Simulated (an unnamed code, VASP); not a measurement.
# CaMn2Bi2: VASP beside the unnamed code, part 2 of 2

One calculation is typed for both programs; each brings its own data sets and cutoff. How far apart do they land?

VASP 6.6.1 and the unnamed code.

So far. Step 2 (unnamed code: single point, HSE06): The run ends at a pressure of 1.62 GPa, with forces up to 0.31 eV/Å.

### Step 3. VASP: single point, HSE06

Level of this step: HSE06, spin-polarised from a ferromagnetic start; plane waves and PAW (Bi_d, Mn_pv, Ca_sv) (VASP).

The same cell, functional, mesh and smearing now go to VASP, with its own data sets and cutoff.

Lines of VASP's logs that name or quote its potential files are left out.

The input, INCAR:

```
SYSTEM = CaMn2Bi2
PREC = Accurate
ENCUT = 400
EDIFF = 1E-07
NELM = 200
ISMEAR = 1
SIGMA = 0.15
LREAL = .FALSE.
ALGO = Normal
LHFCALC = .TRUE.
AEXX = 0.25
GGA = PE
HFSCREEN = 0.2
LASPH = .TRUE.
NBANDS = 49
ISPIN = 2
MAGMOM = 0 0 4.8 4.8 0
LMAXMIX = 4
PRECFOCK = Fast
LORBIT = 11
LWAVE = .FALSE.
LCHARG = .FALSE.
KPAR = 8
```

The input, POSCAR:

```
CaMn2Bi2
1.0
    4.6263818529      0.0000000000      0.0000000000
   -2.3131909265      4.0065642123      0.0000000000
    0.0000000000      0.0000000000      7.7287920000
Bi Mn Ca
2 2 1
Direct
    0.3333333333      0.6666666667      0.7511910000
    0.6666666667      0.3333333333      0.2488090000
    0.3333333333      0.6666666667      0.3792650000
    0.6666666667      0.3333333333      0.6207350000
    0.0000000000      0.0000000000      0.0000000000
```

The input, KPOINTS:

```
Automatic mesh
0
Gamma
5 5 3
0 0 0
```

PAW data sets: Bi_d, Mn_pv and Ca_sv (PBE family, release 64).

Started as:

```console
mpirun -np 8 vasp_std
```

Numbers of over 12 decimals in the logs are rounded to 6 here.

The program printed:

```text
[banner, memory and clock lines left out]
running    8 mpi-ranks, on    1 nodes
 distrk:  each k-point on    1 cores,    8 groups
 distr:  one band on    1 cores,    1 groups

 POSCAR found type information on POSCAR BiMnCa
 POSCAR found :  3 types and       5 ions
|                                                                             |
|           W    W    AA    RRRRR   N    N  II  N    N   GGGG   !!!           |
|           W    W   A  A   R    R  NN   N  II  NN   N  G    G  !!!           |
|           W    W  A    A  R    R  N N  N  II  N N  N  G       !!!           |
|           W WW W  AAAAAA  RRRRR   N  N N  II  N  N N  G  GGG   !            |
|           WW  WW  A    A  R   R   N   NN  II  N   NN  G    G                |
|           W    W  A    A  R    R  N    N  II  N    N   GGGG   !!!           |
|                                                                             |
|     For optimal performance we recommend to set                             |
|       NCORE = 2 up to number-of-cores-per-socket                            |
|     NCORE specifies how many cores store one orbital (NPAR=cpu/NCORE).      |
|     This setting can greatly improve the performance of VASP for DFT.       |
|     The default, NCORE=1 might be grossly inefficient on modern             |
|     multi-core architectures or massively parallel machines. Do your        |
|     Unfortunately you need to use the default for GW and RPA                |
|     calculations (for HF NCORE is supported but not extensively tested      |
|     yet).                                                                   |
|                                                                             |

 LDA part: xc-table for (Slater+PW92), standard interpolation
 found WAVECAR, reading the header
 POSCAR, INCAR and KPOINTS ok, starting setup
 FFT: planning ... GRIDC
 FFT: planning ... GRID_SOFT
 FFT: planning ... GRID
 reading WAVECAR
 the WAVECAR file was read successfully
 initial charge from wavefunction
 entering main loop
       N       E                     dE             d eps       ncg     rms          rms(c)
DAV:   1    -0.390188408646E+02   -0.39019E+02   -0.20342E+00  2858   0.122E+01    0.543E+00
DAV:   2    -0.392172882349E+02   -0.19845E+00   -0.70632E-01  2855   0.544E+00    0.389E+00
DAV:   3    -0.392229563764E+02   -0.56681E-02   -0.14770E-01  2990   0.207E+00    0.197E+00
DAV:   4    -0.392250674512E+02   -0.21111E-02   -0.19686E-02  3334   0.683E-01    0.103E+00
DAV:   5    -0.392256451381E+02   -0.57769E-03   -0.35497E-03  2856   0.335E-01    0.574E-01
DAV:   6    -0.392260138395E+02   -0.36870E-03   -0.78499E-04  2943   0.152E-01    0.338E-01
DAV:   7    -0.392260999641E+02   -0.86125E-04   -0.20072E-04  2817   0.819E-02    0.203E-01
DAV:   8    -0.392261663421E+02   -0.66378E-04   -0.69585E-05  2774   0.427E-02    0.116E-01
DAV:   9    -0.392261858146E+02   -0.19473E-04   -0.18252E-05  2916   0.236E-02    0.703E-02
DAV:  10    -0.392261987654E+02   -0.12951E-04   -0.77518E-06  2857   0.123E-02    0.405E-02
DAV:  11    -0.392262037059E+02   -0.49406E-05   -0.23058E-06  2756   0.734E-03    0.246E-02
DAV:  12    -0.392262066578E+02   -0.29519E-05   -0.11236E-06  2466   0.422E-03    0.143E-02
DAV:  13    -0.392262080736E+02   -0.14157E-05   -0.36740E-07  2340   0.286E-03    0.872E-03
DAV:  14    -0.392262088574E+02   -0.78386E-06   -0.19723E-07  2123   0.187E-03    0.508E-03
DAV:  15    -0.392262092963E+02   -0.43888E-06   -0.73312E-08  2013   0.132E-03    0.312E-03
DAV:  16    -0.392262095172E+02   -0.22092E-06   -0.43823E-08  1861   0.933E-04    0.184E-03
DAV:  17    -0.392262096619E+02   -0.14469E-06   -0.18617E-08  1655   0.651E-04    0.114E-03
DAV:  18    -0.392262097326E+02   -0.70653E-07   -0.11225E-08  1523   0.470E-04
   1 F= -.39226210E+02 E0= -.39226072E+02  d E =-.414012E-03  mag=     9.9455
```

Parts of OUTCAR (step 3):

```text
ion  position               nearest neighbor table
   1  0.333  0.667  0.751-   4 2.86   4 2.86   4 2.86   3 2.87   5 3.29   5 3.29   5 3.29
   2  0.667  0.333  0.249-   3 2.86   3 2.86   3 2.86   4 2.87   5 3.29   5 3.29   5 3.29
   3  0.333  0.667  0.379-   2 2.86   2 2.86   2 2.86   1 2.87
   4  0.667  0.333  0.621-   1 2.86   1 2.86   1 2.86   2 2.87
   5  0.000  0.000  0.000-   1 3.29   2 3.29   2 3.29   1 3.29   2 3.29   1 3.29

  LATTYP: Found a hexagonal cell.
 ALAT       =     4.6263818529
 C/A-ratio  =     1.6705910246

 Subroutine GETGRP returns: Found 12 space group operations
 (whereof 12 operations were pure point group operations)

The static configuration has the point symmetry D_3d.

 Found     12 irreducible k-points:

   k-points           NKPTS =     12   k-points in BZ     NKDIM =     75   number of bands    NBANDS=     49

   dimension x,y,z NGX =    30 NGY =   30 NGZ =   50
   dimension x,y,z NGXF=    60 NGYF=   60 NGZF=  100

   ENCUT  =  400.0 eV  29.40 Ry    5.42 a.u.   7.54  7.54 12.60*2*pi/ulx,y,z

   NELECT =      66.0000    total number of electrons

 k-points in reciprocal lattice and weights: Automatic mesh
   0.00000000  0.00000000  0.00000000       0.013
   0.20000000 -0.00000000  0.00000000       0.080
   0.40000000  0.00000000  0.00000000       0.080
   0.20000000  0.20000000  0.00000000       0.080
   0.40000000  0.20000000  0.00000000       0.080
   0.00000000  0.00000000  0.33333333       0.027
   0.20000000 -0.00000000  0.33333333       0.080
   0.00000000  0.20000000  0.33333333       0.080
   0.40000000  0.00000000  0.33333333       0.080
   0.00000000  0.40000000  0.33333333       0.080
   0.20000000  0.20000000  0.33333333       0.160
   0.40000000  0.20000000  0.33333333       0.160

  exchange ACFDT corr.  =         0.00000000  see jH, gK, PRB 81, 115126

 average (electrostatic) potential at core
       1 -98.6872       2 -98.6872       3 -63.6040       4 -63.6040       5 -40.3691

 E-fermi :   5.8337

 spin component 1
 k-point     1 :       0.0000    0.0000    0.0000
  band No.  band energies     occupation
    ...
     32      -0.2026      1.00000
     33       0.0576      1.00000
     34       4.3815      1.00000
     35       4.3815      1.00000
     36       5.6650      1.03370
     37       5.9997     -0.03294
     38       5.9997     -0.03294
     39       6.1104     -0.01277
     40       6.7691     -0.00000
     41       7.8379     -0.00000
    ...

 k-point     2 :       0.2000   -0.0000    0.0000
  band No.  band energies     occupation
    ...
     34       2.5497      1.00000
     35       3.4777      1.00000
     36       3.9086      1.00000
     37       5.0485      1.00000
     38       5.2439      1.00000
     39       7.3379     -0.00000
     40       7.4419     -0.00000
     41       8.5353     -0.00000
     42       8.8195     -0.00000
     43       8.8838      0.00000
    ...

 k-point     3 :       0.4000    0.0000    0.0000
  band No.  band energies     occupation
    ...
     34       1.4792      1.00000
     35       1.8914      1.00000
     36       3.2006      1.00000
     37       3.5886      1.00000
     38       4.5367      1.00000
     39       6.8296     -0.00000
     40       7.8852     -0.00000
     41       8.5769     -0.00000
     42       9.2843      0.00000
     43       9.3483      0.00000
    ...

 k-point     4 :       0.2000    0.2000    0.0000
  band No.  band energies     occupation
    ...
     34       1.4111      1.00000
     35       2.0471      1.00000
     36       2.7912      1.00000
     37       3.8293      1.00000
     38       4.4733      1.00000
     39       7.8102     -0.00000
     40       8.6116     -0.00000
     41       8.6521     -0.00000
     42       8.7070     -0.00000
     43       9.3766      0.00000
    ...

 k-point     5 :       0.4000    0.2000    0.0000
  band No.  band energies     occupation
    ...
     34       1.3020      1.00000
     35       1.8650      1.00000
     36       2.3398      1.00000
     37       3.1156      1.00000
     38       3.7468      1.00000
     39       7.8485     -0.00000
     40       8.3287     -0.00000
     41       8.5132     -0.00000
     42       8.8997      0.00000
     43       9.6177      0.00000
    ...

 k-point     6 :       0.0000    0.0000    0.3333
  band No.  band energies     occupation
    ...
     34       3.7478      1.00000
     35       4.6773      1.00000
     36       4.6773      1.00000
     37       5.4385      1.00062
     38       5.4385      1.00062
     39       6.6817     -0.00000
     40       7.2419     -0.00000
     41       8.3715     -0.00000
     42       8.3715     -0.00000
     43       8.9214      0.00000
    ...

  energy-cutoff  :      400.00
  volume of cell :      143.26
      direct lattice vectors                 reciprocal lattice vectors
     4.626381853  0.000000000  0.000000000     0.216151635  0.124795204  0.000000000
    -2.313190926  4.006564212  0.000000000     0.000000000  0.249590409  0.000000000
     0.000000000  0.000000000  7.728792000     0.000000000  0.000000000  0.129386326

 POSITION                                       TOTAL-FORCE (eV/Angst)
 -----------------------------------------------------------------------------------
     -0.00000      2.67104      5.80580        -0.000000      0.000000      0.312921
      2.31319      1.33552      1.92299        -0.000000     -0.000000     -0.312921
     -0.00000      2.67104      2.93126         0.000000      0.000000     -0.137052
      2.31319      1.33552      4.79753        -0.000000     -0.000000      0.137052
      0.00000      0.00000      0.00000         0.000000     -0.000000      0.000000
 -----------------------------------------------------------------------------------
    total drift:                                0.000000     -0.000000      0.000000

  FREE ENERGIE OF THE ION-ELECTRON SYSTEM (eV)
  ---------------------------------------------------
  free  energy   TOTEN  =       -39.2262097326 eV

  energy  without entropy=      -39.2257957203  energy(sigma->0) =      -39.22607173

 total charge
# of ion       s       p       d       tot
------------------------------------------
    1        1.451   1.822   9.881  13.154
    2        1.451   1.822   9.881  13.154
    3        0.275   6.189   4.826  11.291
    4        0.275   6.189   4.826  11.291
    5        2.030   5.844   0.194   8.068
--------------------------------------------------
tot          5.484  21.866  29.607  56.958

 magnetization (x)
# of ion       s       p       d       tot
------------------------------------------
    1        0.006  -0.019   0.012  -0.001
    2        0.006  -0.019   0.012  -0.001
    3        0.047   0.051   4.413   4.511
    4        0.047   0.051   4.413   4.511
    5        0.003   0.001   0.029   0.033
--------------------------------------------------
tot          0.110   0.064   8.880   9.053

[... 6 further parts left out ...]
```

The k-mesh is coarse for a metal. The PAW data sets were made with PBE, which is usual practice but a small mismatch for other functionals.

### Step 4. Comparison

Known differences besides the PAW data sets themselves: exact exchange at q = 0 is treated differently, which shows on coarse meshes; VASP keeps PBE cores, the unnamed code makes them for the functional; the data sets hold 70 valence electrons in the unnamed code (default PAW (the set named soft_2) files) and 66 in VASP; the cutoff is 420 eV in the unnamed code and 400 eV in VASP; VASP takes a coarser grid for exact exchange (PRECFOCK = Fast); site moments are counted in spheres of each program's own size. Total energies have different zeros and are not compared.

The two programs side by side:

```csv
quantity,unnamed code,VASP,difference
total moment (μB),9.95,9.95,0.00
moment on Mn3 (μB),4.58,4.51,+0.07
moment on Mn4 (μB),4.58,4.51,+0.07
moment on Ca5 (μB),0.05,0.03,+0.02
```

Forces (eV/Å; atoms numbered as in POSCAR):

```csv
atom,"unnamed code x, y, z","VASP x, y, z"
Bi1,"0.000, 0.000, 0.312","0.000, 0.000, 0.313"
Bi2,"0.000, 0.000, -0.312","0.000, 0.000, -0.313"
Mn3,"0.000, 0.000, -0.137","0.000, 0.000, -0.137"
Mn4,"0.000, 0.000, 0.137","0.000, 0.000, 0.137"
Ca5,"0.000, 0.000, 0.000","0.000, 0.000, 0.000"
```

The forces differ by 0.3 meV/Å r.m.s., which is 0.2 % of the r.m.s. force of 0.12 eV/Å (both taken over all components).

### Step 5. What came out

```yaml
r_m_s_force_difference_single_point_hse06: 0.3 meV/Å
```

**Reading.** The r.m.s. force difference is 0.3 meV/Å (single point, HSE06), within the 12 meV/Å picked in this series as the mark of a large difference. Differences of this kind measure data sets and numerical settings, not the functional's error against experiment.

[Lines on the potential files, build, host, timing and source positions are cut from VASP's logs without a mark.]

[Logs are printed without paths, hosts, clocks, repeated set-up lines and the standing remarks that a program may print on its own settings, such as how far it seeks lower states.]

[Hosts, paths, dates, database ids (printed as entryN), source tags and the programs' standing remarks are cut or masked in the printed files.]
